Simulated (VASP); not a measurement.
# Ga3Sn (Fm-3m) in VASP: further runs

Ga3Sn is run at these levels: LDA; tasks: single point.

Program: VASP 6.6.1. These are calculated values, not measurements. Logs are shortened: lines on timing, memory, paths and dates and some standing lists are left out, and cuts for length are marked.

### 1 The cell of the first run

Symmetry: Fm-3m, No. 225, cubic system. The conventional cell has a = 6.644 Å, b = 6.644 Å, c = 6.644 Å, α = 90.00°, β = 90.00°, γ = 90.00°. Within 3.8 Å of Ga (site symmetry -43m) lie 10 Ga at 2.88 to 3.32 Å and 4 Sn at 2.88 Å. Ga (site symmetry m-3m) has 8 Ga at 2.88 Å and 6 Sn at 3.32 Å within 3.8 Å. Within 3.8 Å of Sn (site symmetry m-3m) lie 14 Ga at 2.88 to 3.32 Å.

### 2 Single point, LDA

File INCAR:

```
SYSTEM = Ga3Sn
  PREC = Accurate
  ENCUT = 520
  EDIFF = 1E-6
  ISMEAR = 1
  SIGMA = 0.05
  LREAL = .FALSE.
  LASPH = .TRUE.
  NELM = 100
  ALGO = Normal
  ISIF = 2
  LWAVE = .FALSE.
  LCHARG = .FALSE.
  GGA = CA
  NBANDS = 34
```

File KPOINTS:

```
regular mesh
0
G
  6 6 6
  0 0 0
```

File POSCAR:

```
Ga3Sn
1.0
    0.0000000000      3.3220159638      3.3220159638
    3.3220159638      0.0000000000      3.3220159638
    3.3220159638      3.3220159638      0.0000000000
Ga Sn
3 1
Direct
    0.2500000000      0.2500000000      0.2500000000
    0.7500000000      0.7500000000      0.7500000000
    0.5000000000      0.5000000000      0.5000000000
    0.0000000000      0.0000000000      0.0000000000
```

Potentials or basis: VASP PAW LDA potentials, release 64 (Ga_d, Sn_d).

The run is started by

```console
$ cat potpaw_LDA.64/Ga_d/POTCAR potpaw_LDA.64/Sn_d/POTCAR > POTCAR
$ mpirun -np 1 vasp_std > vasp.out
```

OUTCAR:

```text
SYSTEM = Ga3Sn
   PREC = Accurate
   ENCUT = 520
   EDIFF = 1E-6
   ISMEAR = 1
   LREAL = .FALSE.
   LASPH = .TRUE.
   NELM = 100
   ISIF = 2
   GGA = CA

 ion  position               nearest neighbor table
   1  0.250  0.250  0.250-   4 2.88   4 2.88   4 2.88   3 2.88   4 2.88   3 2.88   3 2.88   3 2.88

   2  0.750  0.750  0.750-   3 2.88   3 2.88   3 2.88   3 2.88   4 2.88   4 2.88   4 2.88   4 2.88

   3  0.500  0.500  0.500-   1 2.88   1 2.88   1 2.88   1 2.88   2 2.88   2 2.88   2 2.88   2 2.88
                             4 3.32   4 3.32   4 3.32   4 3.32   4 3.32   4 3.32
   4  0.000  0.000  0.000-   2 2.88   2 2.88   2 2.88   1 2.88   2 2.88   1 2.88   1 2.88   1 2.88
                             3 3.32   3 3.32   3 3.32   3 3.32   3 3.32   3 3.32

  LATTYP: Found a face centered cubic cell.
 ALAT       =     6.6440319276

  Lattice vectors:

 A1 = (   0.0000000000,   3.3220159638,   3.3220159638)
 A2 = (   3.3220159638,   0.0000000000,   3.3220159638)
 A3 = (   3.3220159638,   3.3220159638,   0.0000000000)

Analysis of symmetry for initial positions (statically):
=====================================================================
 Subroutine PRICEL returns:
 Original cell was already a primitive cell.

 Routine SETGRP: Setting up the symmetry group for a
 face centered cubic supercell.

 Subroutine GETGRP returns: Found 48 space group operations
 (whereof 48 operations were pure point group operations)
 out of a pool of 48 trial point group operations.

The static configuration has the point symmetry O_h .

Analysis of symmetry for dynamics (positions and initial velocities):
=====================================================================
 Subroutine PRICEL returns:
 Original cell was already a primitive cell.

 Routine SETGRP: Setting up the symmetry group for a
 face centered cubic supercell.

 Subroutine GETGRP returns: Found 48 space group operations
 (whereof 48 operations were pure point group operations)
 out of a pool of 48 trial point group operations.

The dynamic configuration has the point symmetry O_h .

 Subroutine INISYM returns: Found 48 space group operations
 (whereof 48 operations are pure point group operations),
 and found     1 'primitive' translations

----------------------------------------------------------------------------------------

                                     Primitive cell

[... 83 lines left out ...]
   ENCUT  =  520.0 eV  38.22 Ry    6.18 a.u.   8.74  8.74  8.74*2*pi/ulx,y,z
   NELM   =    100;   NELMIN=  2; NELMDL= -5     # of ELM steps
   EDIFF  = 0.1E-05   stopping-criterion for ELM
   LREAL  =      F    real-space projection
   EDIFFG = 0.1E-04   stopping-criterion for IOM
   NSW    =      0    number of steps for IOM
   IBRION =     -1    ionic relax: 0-MD 1-quasi-New 2-CG
   NFREE  =      0    steps in history (QN), initial steepest desc. (CG)
   ISIF   =      2    stress and relaxation
   ISYM   =      2    0-nonsym 1-usesym 2-fastsym
   POTIM  = 0.5000    time-step for ionic-motion
   TEBEG  =    0.0;   TEEND  =   0.0 temperature during run
   PSTRESS=    0.0 pullay stress
   NELECT =      53.0000    total number of electrons
   NUPDOWN=      -1.0000    fix difference up-down
   EMIN   =  10.00;   EMAX   =-10.00  energy-range for DOS
   EFERMI =   0.00;   METHOD = LEGACY
   ISMEAR =     1;   SIGMA  =   0.05  broadening in eV -4-tet -1-fermi 0-gaus
   EFERMI_NEDOS =   21; number of points for ismear=-14 and -15
   IALGO  =     38    algorithm
   IMIX   =      4    mixing-type and parameters
     AMIX     =   0.40;   BMIX     =  1.00
     AMIX_MAG =   1.60;   BMIX_MAG =  1.00
  volume/ion in A,a.u.               =      18.33       123.70
  Fermi-wavevector in a.u.,A,eV,Ry     =   1.469225  2.776433 29.369850  2.158623
  Thomas-Fermi vector in A             =   2.584628
   LORBIT       =      0    0 simple, 1 ext, 2 COOP (PROOUT), +10 PAW based schemes
   GGA     = CA    functional components
   LHFCALC =     F    Hartree Fock is set to
   AEXX    =    0.0000 exact exchange contribution
   IVDW    =     0    specifies the selected vdW correction
   LEPSILON=     F    determine dielectric tensor
   LRPA    =     F    only Hartree local field effects (RPA)
 non-spin polarized calculation
 Methfessel and Paxton  Order N= 1 SIGMA  =   0.05
  energy-cutoff  :      520.00
  volume of cell :       73.32
 maximum number of plane-waves:      1994
   NGX = 17   NGY = 17   NGZ = 17

 number of electron      53.0000031 magnetization

 Free energy of the ion-electron system (eV)
  ---------------------------------------------------
  ext. energy  EPLUGINS =         0.00000000
  ---------------------------------------------------
  free energy    TOTEN  =       -14.95892648 eV

  energy without entropy =      -14.95861406  energy(sigma->0) =      -14.95882234

 E-fermi :   7.7915     XC(G=0): -11.7764

 val. band max:        7.7700933537   @ k =   0.1667   0.0000   0.0000
 cond. band min:       7.8735920024   @ k =  -0.1667   0.1667   0.0000
 fundamental gap:      0.1034986487
 Fermi energy:         7.7915331527

 k-point     1 :       0.0000    0.0000    0.0000
  band No.  band energies     occupation
      1     -13.8891      2.00000
      2     -13.8891      2.00000
      3     -13.8891      2.00000
      4     -13.8561      2.00000
      5     -13.8561      2.00000
      6      -7.5958      2.00000
[... 581 lines left out ...]
     33      14.4162      0.00000
     34      14.6650      0.00000

------------------------ aborting loop because EDIFF is reached ----------------------------------------

  FORCE on cell =-STRESS in cart. coord.  units (eV):
  Direction    XX          YY          ZZ          XY          YZ          ZX
  --------------------------------------------------------------------------------------
  -------------------------------------------------------------------------------------
  Total        2.1311347      2.1311347      2.1311347      0.0000000      0.0000000      0.0000000
  in kB       46.5678657     46.5678657     46.5678657      0.0000000      0.0000000      0.0000000
  external PRESSURE =      46.5678657 kB  Pullay stress =       0.0000000 kB

 VOLUME and BASIS-vectors are now :
 -----------------------------------------------------------------------------
  energy-cutoff  :      520.00
  volume of cell :       73.32
      direct lattice vectors                 reciprocal lattice vectors
     0.000000000  3.322015964  3.322015964    -0.150511017  0.150511017  0.150511017
     3.322015964  0.000000000  3.322015964     0.150511017 -0.150511017  0.150511017
     3.322015964  3.322015964  0.000000000     0.150511017  0.150511017 -0.150511017

 POSITION                                       TOTAL-FORCE (eV/Angst)
 -----------------------------------------------------------------------------------
      1.66101      1.66101      1.66101        -0.000000      0.000000      0.000000
      4.98302      4.98302      4.98302         0.000000     -0.000000     -0.000000
      3.32202      3.32202      3.32202        -0.000000      0.000000      0.000000
      0.00000      0.00000      0.00000        -0.000000      0.000000      0.000000
 -----------------------------------------------------------------------------------
    total drift:                                0.000000      0.000000      0.000000

  FREE ENERGIE OF THE ION-ELECTRON SYSTEM (eV)
  ---------------------------------------------------
  free  energy   TOTEN  =       -14.9589264795 eV

  energy  without entropy=      -14.9586140625  energy(sigma->0) =      -14.95882234
```

OSZICAR:

```text
N       E                     dE             d eps       ncg     rms          rms(c)
DAV:   1     0.409848794499E+03    0.40985E+03   -0.25250E+04  1104   0.292E+03
DAV:   2     0.400475036346E+02   -0.36980E+03   -0.36240E+03  1128   0.568E+02
DAV:   3    -0.129705300333E+02   -0.53018E+02   -0.52311E+02  1192   0.175E+02
DAV:   4    -0.150376147350E+02   -0.20671E+01   -0.20521E+01  1238   0.374E+01
DAV:   5    -0.151085922082E+02   -0.70977E-01   -0.70918E-01  1606   0.680E+00    0.272E+00
DAV:   6    -0.149937579486E+02    0.11483E+00   -0.18949E-01  1342   0.586E+00    0.140E+00
DAV:   7    -0.149617134279E+02    0.32045E-01   -0.61293E-02  1484   0.260E+00    0.260E-01
DAV:   8    -0.149589978534E+02    0.27156E-02   -0.59196E-03  1212   0.146E+00    0.447E-02
DAV:   9    -0.149589266067E+02    0.71247E-04   -0.11857E-03  1320   0.508E-01    0.249E-02
DAV:  10    -0.149589242258E+02    0.23809E-05   -0.16330E-04  1264   0.208E-01    0.127E-02
DAV:  11    -0.149589259886E+02   -0.17628E-05   -0.26088E-05  1514   0.125E-01    0.273E-03
DAV:  12    -0.149589264006E+02   -0.41202E-06   -0.10388E-05  1354   0.430E-02    0.946E-04
DAV:  13    -0.149589264795E+02   -0.78888E-07   -0.11207E-06   716   0.106E-02
   1 F= -.14958926E+02 E0= -.14958822E+02  d E =-.312417E-03
```

stdout:

```text
POSCAR found type information on POSCAR GaSn
 POSCAR found :  2 types and       4 ions
 scaLAPACK will be used
 LDA part: xc-table for (Slater(with rela. corr.)+CA(PZ))
 , standard interpolation
 POSCAR, INCAR and KPOINTS ok, starting setup
 FFT: planning ... GRIDC
 FFT: planning ... GRID_SOFT
 FFT: planning ... GRID
 WAVECAR not read
 entering main loop
```

It took 43 s on 1 thread of Intel Xeon Platinum 8375C at 2.90GHz (Ice Lake), shared host; peak memory 0.19 GiB.

Results:

```
Free energy            : -14.9589 eV
Pressure               : 4.7 GPa
Band gap on the k mesh : zero (an odd number of electrons rules out a gap without spin polarisation)
```

Caveat: the cell stands under pressure; spin-orbit coupling is left out, which moves the levels of the heavy elements.

(Part 1 of 2 ends here.)
